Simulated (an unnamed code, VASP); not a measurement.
# TiAl in two plane-wave programs

Wanted: the spread between two codes on one cell, functional and k mesh. The cell is taken from a series of runs on this material, whose earlier steps may have relaxed, scaled, displaced or heated it; both programs get it as it stands.

Method: plane waves, with VASP 6.6.1 beside it; PBEsol, in the unnamed code.

## 1. Starting point

It takes space group Pm-3m (No. 221, cubic). The conventional cell has a = 3.018 Å, b = 3.018 Å, c = 3.018 Å, α = 90.00°, β = 90.00°, γ = 90.00°. Ti has 8 Al at 2.61 Å nearest. Al has 8 Ti at 2.61 Å nearest. Farther neighbours are not listed.

Structure file:

```
Ti Al
1.0
     3.01800    0.00000    0.00000
     0.00000    3.01800    0.00000
     0.00000    0.00000    3.01800
Ti Al
1 1
Direct
  0.50000 0.50000 0.50000
  0.00000 0.00000 0.00000
```

## 2. VASP: single point, PBEsol, pair 1

With cell and atoms fixed, the geometry can't cause a difference; cores, projectors, grids and the points listed under the comparison can.

Lines of VASP's logs that name or quote its potential files are left out.

File INCAR:

```
SYSTEM = TiAl
PREC = Accurate
ENCUT = 500
EDIFF = 1E-06
NELM = 120
ISMEAR = 0
SIGMA = 0.1
LREAL = .FALSE.
ALGO = Normal
GGA = PS
NBANDS = 13
LASPH = .TRUE.
LORBIT = 11
LWAVE = .FALSE.
LCHARG = .FALSE.
ISIF = 2
GGA_COMPAT = .FALSE.
KPAR = 2
```

File POSCAR:

```
TiAl
1.0
    3.0180000000      0.0000000000      0.0000000000
    0.0000000000      3.0180000000      0.0000000000
    0.0000000000      0.0000000000      3.0180000000
Ti Al
1 1
Direct
    0.5000000000      0.5000000000      0.5000000000
    1.0000000000      1.0000000000      1.0000000000
```

File KPOINTS:

```
Automatic mesh
0
Gamma
6 6 6
0 0 0
```

PAW data sets: Ti_sv and Al (PBE family, release 64).

Run with:

```
mpirun -np 2 vasp_std
```

Numbers of over 12 decimals in the logs are rounded to 6 here.

The log of the run:

```text
[banner, memory and clock lines left out]
running    2 mpi-ranks, on    1 nodes
 distrk:  each k-point on    1 cores,    2 groups
 distr:  one band on    1 cores,    1 groups

 POSCAR found type information on POSCAR TiAl
 POSCAR found :  2 types and       2 ions
|                                                                             |
|               ----> ADVICE to this user running VASP <----                  |
|                                                                             |
|     You enforced a specific xc type in the INCAR file but a different       |
|     [... a line on the potential file left out ...]
|     I HOPE YOU KNOW WHAT YOU ARE DOING!                                     |
|                                                                             |

 LDA part: xc-table for (Slater+PW92), standard interpolation
 POSCAR, INCAR and KPOINTS ok, starting setup
 FFT: planning ... GRIDC
 FFT: planning ... GRID_SOFT
 FFT: planning ... GRID
 WAVECAR not read
 entering main loop
       N       E                     dE             d eps       ncg     rms          rms(c)
DAV:   1     0.112529650459E+03    0.11253E+03   -0.70305E+03   525   0.115E+03
DAV:   2    -0.441062932864E+01   -0.11694E+03   -0.11319E+03   535   0.327E+02
DAV:   3    -0.136526722065E+02   -0.92420E+01   -0.90304E+01   878   0.803E+01
DAV:   4    -0.142530858022E+02   -0.60041E+00   -0.59811E+00   632   0.159E+01
DAV:   5    -0.142722509213E+02   -0.19165E-01   -0.19161E-01   721   0.281E+00    0.121E+01
DAV:   6    -0.127644861581E+02    0.15078E+01   -0.56874E+00   570   0.322E+01    0.310E+00
DAV:   7    -0.127506117533E+02    0.13874E-01   -0.25931E-01   593   0.642E+00    0.217E+00
DAV:   8    -0.127476428461E+02    0.29689E-02   -0.48355E-02   708   0.193E+00    0.457E-01
DAV:   9    -0.127474656422E+02    0.17720E-03   -0.60019E-03   623   0.101E+00    0.175E-01
DAV:  10    -0.127475566693E+02   -0.91027E-04   -0.73598E-04   578   0.364E-01    0.365E-02
DAV:  11    -0.127475526786E+02    0.39907E-05   -0.48668E-05   656   0.620E-02    0.151E-02
DAV:  12    -0.127475521500E+02    0.52860E-06   -0.10812E-05   586   0.445E-02    0.955E-03
DAV:  13    -0.127475518011E+02    0.34885E-06   -0.15999E-06   508   0.179E-02
   1 F= -.12747552E+02 E0= -.12742410E+02  d E =-.102846E-01
```

OUTCAR, selected parts (step 2):

```text
ion  position               nearest neighbor table
   1  0.500  0.500  0.500-   2 2.61   2 2.61   2 2.61   2 2.61   2 2.61   2 2.61   2 2.61   2 2.61

  LATTYP: Found a simple cubic cell.
 ALAT       =     3.0180000000

 Subroutine GETGRP returns: Found 48 space group operations
 (whereof 48 operations were pure point group operations)

The static configuration has the point symmetry O_h .

 Found     20 irreducible k-points:

   k-points           NKPTS =     20   k-points in BZ     NKDIM =     20   number of bands    NBANDS=     13

   dimension x,y,z NGX =    24 NGY =   24 NGZ =   24
   dimension x,y,z NGXF=    48 NGYF=   48 NGZF=   48

   ENCUT  =  500.0 eV  36.75 Ry    6.06 a.u.   5.50  5.50  5.50*2*pi/ulx,y,z

   NELECT =      15.0000    total number of electrons

 k-points in reciprocal lattice and weights: Automatic mesh
   0.00000000  0.00000000  0.00000000       0.005
   0.16666667  0.00000000  0.00000000       0.028
   0.33333333  0.00000000  0.00000000       0.028
   0.50000000  0.00000000  0.00000000       0.014
   0.16666667  0.16666667  0.00000000       0.056
   0.33333333  0.16666667  0.00000000       0.111
   0.50000000  0.16666667  0.00000000       0.056
   0.33333333  0.33333333  0.00000000       0.056
   0.50000000  0.33333333  0.00000000       0.056
[...]
0.50000000  0.50000000  0.33333333       0.028
   0.50000000  0.50000000  0.50000000       0.005

 average (electrostatic) potential at core
       1 -69.8199       2 -69.0905

 E-fermi :  10.4138

 k-point     1 :       0.0000    0.0000    0.0000
  band No.  band energies     occupation
    ...
      3     -22.2066      2.00000
      4     -22.2066      2.00000
      5       0.4768      2.00000
      6       8.5737      2.00000
      7       8.5737      2.00000
      8      12.5828      0.00000
      9      12.5828      0.00000
     10      12.5828      0.00000
     11      15.6675      0.00000
     12      15.6675      0.00000
    ...

 k-point     2 :       0.1667    0.0000    0.0000
  band No.  band energies     occupation
    ...
      3     -22.1997      2.00000
      4     -22.1997      2.00000
      5       0.9798      2.00000
      6       8.3273      2.00000
      7       8.8073      2.00000
      8      11.8680      0.00000
      9      11.8680      0.00000
     10      12.6475      0.00000
     11      14.3669      0.00000
     12      16.7152      0.00000
    ...

 k-point     3 :       0.3333    0.0000    0.0000
  band No.  band energies     occupation
    ...
      3     -22.1859      2.00000
      4     -22.1859      2.00000
      5       2.3936      2.00000
      6       6.8546      2.00000
      7       9.3538      2.00000
      8      10.9451      0.00000
      9      10.9451      0.00000
     10      12.7808      0.00000
     11      13.8395      0.00000
     12      17.8716      0.00000
    ...

  Total        3.5291137      3.5291137      3.5291137     -0.0000000      0.0000000     -0.0000000
  in kB      205.6925316    205.6925316    205.6925316     -0.0000000      0.0000000     -0.0000000
  external PRESSURE =     205.6925316 kB  Pullay stress =       0.0000000 kB

  energy-cutoff  :      500.00
  volume of cell :       27.49
      direct lattice vectors                 reciprocal lattice vectors
     3.018000000  0.000000000  0.000000000     0.331345262  0.000000000  0.000000000
     0.000000000  3.018000000  0.000000000     0.000000000  0.331345262  0.000000000
     0.000000000  0.000000000  3.018000000     0.000000000  0.000000000  0.331345262

 POSITION                                       TOTAL-FORCE (eV/Angst)
 -----------------------------------------------------------------------------------
      1.50900      1.50900      1.50900         0.000000      0.000000      0.000000
      0.00000      0.00000      0.00000         0.000000      0.000000      0.000000
 -----------------------------------------------------------------------------------
    total drift:                                0.000000     -0.000000     -0.000000

  FREE ENERGIE OF THE ION-ELECTRON SYSTEM (eV)
  ---------------------------------------------------
  free  energy   TOTEN  =       -12.7475518011 eV

  energy  without entropy=      -12.7372672419  energy(sigma->0) =      -12.74240952

 total charge
# of ion       s       p       d       tot
------------------------------------------
    1        2.221   6.170   2.104  10.495
    2        0.439   0.460   0.000   0.898
--------------------------------------------------
tot          2.659   6.630   2.104  11.393

[... 3 further parts left out ...]
```

The run ends at a pressure of 20.57 GPa.

## 3. The unnamed code: single point, PBEsol, pair 1

The unnamed code runs on its PAW soft_1 files.

The same cell, functional, mesh and smearing now go to the unnamed code, which takes its cutoff from its data sets.

File input.yaml:

```yaml
crystal:
  lattice:
    - [3.018, 0.0, 0.0]
    - [0.0, 3.018, 0.0]
    - [0.0, 0.0, 3.018]
  atoms:
    - { symbol: Ti, position: [0.5, 0.5, 0.5] }
    - { symbol: Al, position: [0.0, 0.0, 0.0] }
kpoints:
  mp_grid: { grid: [6, 6, 6] }
hamiltonian:
  xc: pbesol
  pseudopotentials: { kind: paw, paw: { folder: soft_1 }, xc_functional: pbe }
scf:
  occupations: { method: gaussian, width: 0.1 }
output:
  forces: true
  stress: true
  eigenvalues: true
```

Run with:

```
dft run input.yaml --threads 4 --pin off --max-ram 10240MiB --backend cpu --events-out ev --progress --plain --runs-dir out
```

The log of the run:

```text
Engine: dft, aarch64-unknown-linux-gnu
Pseudopotentials: kind: paw
Pseudopotential: Ti, paw, valence charge 12, recommended cutoff 420 eV (normal), soft_1/Ti.paw
Pseudopotential: Al, paw, valence charge 3, recommended cutoff 420 eV (normal), soft_1/Al.paw
Functional definition: PBEsol
  exchange = pbesol_x
  correlation = pbesol_c
Crystal: 2 atoms, lattice volume = 27.489 Å³
Basis set: ecut = 420 eV, 515 PW (Γ), exchange–correlation on 48×48×48 points (8 copies of the dense FFT grid, shifted against one another)
Bands: 12, of which v1, the nominal top of the filled ones, is band 8 counted from 1 (7 counted from 0)
Symmetry: 48 space group operations
Space group: Pm-3m (ITA 221), of the structure as read, at distance tolerance 3.0e-5 Å
k-points: 20 of 216
Non-local potential: Ti, projectors of the file, l = 0: 3, l = 1: 2, l = 2: 3, l = 3: 1
Non-local potential: Al, projectors of the file, l = 0: 2, l = 1: 2, l = 2: 1
PAW form: soft (Blöchl's): semilocal exchange-correlation on the pseudo side does not see the compensation charge
PAW frozen core: Ti, regenerated for the run's functional, and the local potential with it (the file was generated under x = pbe(κ = 0.804, μ = 0.219515), c = pbe(β = 0.066725))
PAW frozen core: Al, regenerated for the run's functional, and the local potential with it (the file was generated under x = pbe(κ = 0.804, μ = 0.219515), c = pbe(β = 0.066725))
PAW one-centre angular grid: Ti, 590 points (default); XC on 64 Gauss nodes
PAW one-centre angular grid: Al, 110 points (default); XC on 64 Gauss nodes
Initial density: superposition of atomic densities (chi_scale 0.1, normalization cell, long waves kept (reshape's long-wave potential 0.00 eV rms))
Initial wavefunctions: pseudopotential atomic-orbital guess
Functional: x = pbesol(κ = 0.804, μ = 0.123457), c = pbesol(β = 0.046)
SCF iter   1: F=—  HF=-2999.018873 eV  |F-HF|=—  |Δ(HF+E_count)|=         —  Δρ=4.78e-2  dr2=5.53e-1  ethr=3.10e-3  ⟨swp⟩=5.0  Hψ=1234  notcnv=0
preconditioner: auto → none  [insulator: Δε(μ)=0.184 eV  Ē_g=6.338 eV  σ=0.100 eV  W_gap=0.80  n_scr=6 (ndim 8)  ℏωp=18.7 eV  f_vac=0.000  D(μ)=1.57/eV (n_scr^D=18)  ε∞_Penn≈9.7]
SCF iter   2: F=—  HF=-2998.810488 eV  |F-HF|=—  |Δ(HF+E_count)|=   2.08e-1  Δρ=1.71e-2  dr2=6.24e-2  ethr=3.10e-3  ⟨swp⟩=2.2  Hψ=494  notcnv=0  defer=7
SCF iter   3: F=—  HF=-2998.772261 eV  |F-HF|=—  |Δ(HF+E_count)|=   3.82e-2  Δρ=2.41e-3  dr2=8.11e-4  ethr=4.16e-4  ⟨swp⟩=2.6  Hψ=368  notcnv=0  defer=7
SCF iter   4: F=—  HF=-2998.771538 eV  |F-HF|=—  |Δ(HF+E_count)|=   7.23e-4  Δρ=1.23e-4  dr2=1.60e-6  ethr=5.41e-6  ⟨swp⟩=2.0  Hψ=294  notcnv=0  defer=7
SCF iter   5: F=—  HF=-2998.771538 eV  |F-HF|=—  |Δ(HF+E_count)|=   2.57e-7  Δρ=2.35e-5  dr2=1.35e-7  ethr=1.07e-8  ⟨swp⟩=2.0  Hψ=367  notcnv=0  defer=7
SCF iter   6: F=-2998.771538 eV  HF=-2998.771538 eV  |F-HF|=1.58e-10  |Δ(HF+E_count)|=   3.46e-8  Δρ=6.70e-7  dr2=1.85e-10  ethr=6.67e-10  ⟨swp⟩=5.5  Hψ=1076  notcnv=0
SCF 1 converged in 6 iterations: F = -2998.771538 eV  dr2 = 1.85e-10
  greatest PAW one-centre occupation: 0.998 electrons in one spin orbital (limit 2), on the Ti atom at site 0 (counted from 0), in its partial waves of l = 0
SCF converged after 6 iterations
Free energy (F): -2998.771538 eV
Harris-Foulkes:  -2998.771538 eV  (|F-HF|=1.58e-10)
Internal energy: -2998.761218 eV  (E = F + TS)
E sigma→0 (E₀):  -2998.766378 eV
Entropy (-TS):   -0.010320 eV (-5.160 meV/atom)
Fermi energy:    13.491272 eV
--- Per-component energies (eV) ---
  E_band       = -129.860549
  E_kinetic    = 311.077146
  E_local      = -1001.634341  (includes V_loc(G=0)·N_el)
  E_nonlocal   = 74.542044
  E_hartree    = 421.636655
  E_xc         = -155.647656
  E_vxc        = -178.216056  (∫ρ·V_xc dr)
  E_paw        = -1475.532571  (= ΣΔE_a)
  E_vpaw       = -178.903068  (= ΣTr[D̂ρ^β])
  E_aug_tail   = -0.000077  (compensation charges beyond the density's cutoff)
  E_ewald      = -1173.360943
  E_core_change = 0.158524  (= ΣΔE_core)
  E_smearing   = -0.010320  (= −TS)
  E_closure    = 0.000000  (closes the sum)
  Σ components = -2998.771538   (vs F -2998.771538, Δ=0.00e0)
--- Forces (eV/Å), atoms counted from 1 ---
  atom   1  Ti     0.00000000    -0.00000000     0.00000000
  atom   2  Al    -0.00000000    -0.00000000     0.00000000
  max |Σ_I F_I| component: 6.38e-30 eV/Å
--- Stress (GPa, compression-positive) ---
       20.554752       0.000000       0.000000
       -0.000000      20.554752       0.000000
        0.000000       0.000000      20.554752
  P = ⅓ Tr σ = 20.5548 GPa (205.548 kbar)
--- Band table (eV; the first three rows and the last of 20) ---
  k-point 0: bands = [... 4 lower, 3.5652, 11.6470, 11.6470, 15.6667, 15.6667, 15.6667, 18.7352, 18.7352]
  k-point 1: bands = [... 4 lower, 4.0670, 11.4003, 11.8811, 14.9486, 14.9486, 15.7320, 17.4445, 19.7833]
  k-point 2: bands = [... 4 lower, 5.4773, 9.9308, 12.4288, 14.0229, 14.0229, 15.8666, 16.9260, 20.9335]
  k-point 19: bands = [... 4 lower, 9.8863, 9.8863, 9.8863, 15.1217, 16.9010, 16.9010, 16.9010, 16.9733]
```

It took 0.37 s on 4 threads of Arm Neoverse V1, shared host; peak memory 0.27 GiB.

The column dr2 measures how far the density is from self-consistency, as an energy; F and HF (Harris–Foulkes) agree once it is small.

The run ends at a pressure of 20.55 GPa.

## 4. Side by side

Known differences besides the potentials themselves: the cutoff is 420 eV in the unnamed code and 500 eV in VASP; the unnamed code makes its cores anew for this functional, VASP keeps those of its PBE data sets. Total energies have different zeros and are not compared.

Compared:

```csv
quantity,unnamed code,VASP,difference
pressure (GPa),20.55,20.57,-0.01
```

## 5. The unnamed code: single point, PBEsol, pair 2

With cell and atoms fixed, the geometry can't cause a difference; cores, projectors, grids and the points listed under the comparison can. This pair takes another cell of the material, with 4 atoms against 2 for the pair before.

The cell is taken from a series of runs on this material, whose earlier steps may have relaxed, scaled, displaced or heated it; both programs get it as it stands.

input.yaml, the sections that differ from step 3:

```yaml
crystal:
  lattice:
    - [-3.1556724881, 0.0, 0.0]
    - [0.0, -3.1556724881, -3.1556724881]
    - [0.0, -3.1556724881, 3.1556724881]
  atoms:
    - { symbol: Ti, position: [0.5, 0.0126300621, 0.5126300621] }
    - { symbol: Ti, position: [0.5, 0.4873699379, -0.0126300621] }
    - { symbol: Al, position: [0.0, 0.9873244134, 0.0126755866] }
    - { symbol: Al, position: [0.0, 0.5126755866, 0.4873244134] }
kpoints:
  mp_grid: { grid: [14, 10, 10] }
scf:
  occupations: { method: methfessel_paxton, width: 0.2 }
# hamiltonian, output: as in step 3
```

The log of the run:

```text
[...]
Crystal: 4 atoms, lattice volume = 62.850 Å³
Basis set: ecut = 420 eV, 1243 PW (Γ), exchange–correlation on 48×60×60 points (8 copies of the dense FFT grid, shifted against one another)
Bands: 19, of which v1, the nominal top of the filled ones, is band 15 counted from 1 (14 counted from 0)
Symmetry: 8 space group operations
[...]
k-points: 248 of 1400
[...]
--- Band table (eV; the first three rows and the last of 248) ---
  k-point 0: bands = [... 11 lower, 9.4953, 10.0930, 10.1079, 10.1744, 12.2803, 12.3179, 13.4266, 13.4547]
  k-point 1: bands = [... 11 lower, 9.4791, 10.1147, 10.1448, 10.5374, 12.2853, 12.3330, 13.3300, 13.3322]
  k-point 2: bands = [... 11 lower, 9.5135, 10.0854, 10.1738, 11.0397, 12.2832, 12.3993, 12.9068, 13.0936]
  k-point 247: bands = [... 11 lower, 9.4593, 9.4973, 9.5163, 10.1183, 10.2026, 12.2687, 12.3091, 12.3451]
[key lines of the parts left out:]
SCF converged after 7 iterations
Free energy (F): -5997.999991 eV
Fermi energy:    11.558142 eV
P = ⅓ Tr σ = 0.0904 GPa (0.904 kbar)
```

Wall time 4.4 s (4 threads of Arm Neoverse V1, shared host); peak memory 0.51 GiB.

The run ends at a pressure of 0.09 GPa, with forces up to 0.12 eV/Å.

## 6. VASP: single point, PBEsol, pair 2

The same cell, functional, mesh and smearing now go to VASP, with its own data sets.

INCAR, as its differences from that of step 2:

```diff
@@ -5,4 +5,4 @@
 NELM = 120
-ISMEAR = 0
-SIGMA = 0.1
+ISMEAR = 1
+SIGMA = 0.2
 LREAL = .FALSE.
@@ -10,3 +10,3 @@
 GGA = PS
-NBANDS = 13
+NBANDS = 21
 LASPH = .TRUE.
```

File POSCAR:

```
TiAl
1.0
   -3.1556724881      0.0000000000      0.0000000000
    0.0000000000     -3.1556724881     -3.1556724881
    0.0000000000     -3.1556724881      3.1556724881
Ti Al
2 2
Direct
    0.5000000000      0.0126300621      0.5126300621
    0.5000000000      0.4873699379      0.9873699379
    0.0000000000      0.9873244134      0.0126755866
    0.0000000000      0.5126755866      0.4873244134
```

File KPOINTS:

```
Automatic mesh
0
Gamma
14 10 10
0 0 0
```

Run with:

```
mpirun -np 2 vasp_std
```

The log of the run:

```text
[banner, memory and clock lines left out]
running    2 mpi-ranks, on    1 nodes
[...]
[... a notice as in an earlier step ...]

 LDA part: xc-table for (Slater+PW92), standard interpolation
 POSCAR, INCAR and KPOINTS ok, starting setup
[...]
entering main loop
       N       E                     dE             d eps       ncg     rms          rms(c)
DAV:   1     0.295748360214E+03    0.29575E+03   -0.14353E+04 10448   0.150E+03
DAV:   2     0.469193070263E+01   -0.29106E+03   -0.28475E+03 10499   0.447E+02
DAV:   3    -0.269540255285E+02   -0.31646E+02   -0.30567E+02 19889   0.121E+02
DAV:   4    -0.292711359069E+02   -0.23171E+01   -0.22894E+01 13545   0.311E+01
[...]
DAV:  11    -0.259574367443E+02   -0.10482E-03   -0.36324E-04 14352   0.157E-01    0.178E-02
DAV:  12    -0.259574399698E+02   -0.32255E-05   -0.15162E-05 13377   0.341E-02    0.744E-03
DAV:  13    -0.259574398437E+02    0.12614E-06   -0.11177E-06  9169   0.108E-02
   1 F= -.25957440E+02 E0= -.25955016E+02  d E =-.727265E-02
```

Hardware: 2 MPI ranks of Intel Xeon Platinum 8375C at 2.90GHz (Ice Lake), shared host.

Parts of OUTCAR (step 6):

```text
  Total       -0.3428392      0.3373924      0.1735324      0.0000000      0.0000000      0.0000000
  in kB       -8.7396756      8.6008240      4.4236972      0.0000000      0.0000000      0.0000000
  external PRESSURE =       1.4282819 kB  Pullay stress =       0.0000000 kB

 POSITION                                       TOTAL-FORCE (eV/Angst)
 -----------------------------------------------------------------------------------
     -1.57784     -1.65755      1.57784         0.000000     -0.118978     -0.000000
     -1.57784     -4.65380      1.57784         0.000000      0.118978     -0.000000
      0.00000     -3.15567     -3.07567         0.000000      0.000000      0.094697
      0.00000     -3.15567     -0.08000         0.000000      0.000000     -0.094697
 -----------------------------------------------------------------------------------
    total drift:                               -0.000000     -0.000000     -0.000000

  FREE ENERGIE OF THE ION-ELECTRON SYSTEM (eV)
  ---------------------------------------------------
  free  energy   TOTEN  =       -25.9574398437 eV

  energy  without entropy=      -25.9501671983  energy(sigma->0) =      -25.95501563

[... 3 further parts left out ...]
[key lines of the parts left out:]
E-fermi :   8.8738
```

The run ends at a pressure of 0.14 GPa, with forces up to 0.12 eV/Å.

## 7. Comparison

Both answers:

```csv
quantity,unnamed code,VASP,difference
pressure (GPa),0.09,0.14,-0.05
```

Forces (eV/Å; atoms numbered as in POSCAR):

```csv
atom,"unnamed code x, y, z","VASP x, y, z"
Ti1,"0.000, -0.118, 0.000","0.000, -0.119, 0.000"
Ti2,"0.000, 0.118, 0.000","0.000, 0.119, 0.000"
Al3,"0.000, 0.000, 0.096","0.000, 0.000, 0.095"
Al4,"0.000, 0.000, -0.096","0.000, 0.000, -0.095"
```

The forces differ by 0.7 meV/Å r.m.s., which is 1.1 % of the r.m.s. force of 0.062 eV/Å (both taken over all components).

(Part 1 of 2 ends here.)

[Lines on the potential files, build, host, timing and source positions are cut from VASP's logs without a mark.]

[Logs are printed without paths, hosts, clocks, repeated set-up lines and the standing remarks that a program may print on its own settings, such as how far it seeks lower states.]

[Hosts, paths, dates, database ids (printed as entryN), source tags and the programs' standing remarks are cut or masked in the printed files.]

[VASP runs that did not converge can be left out without a line of their own.]
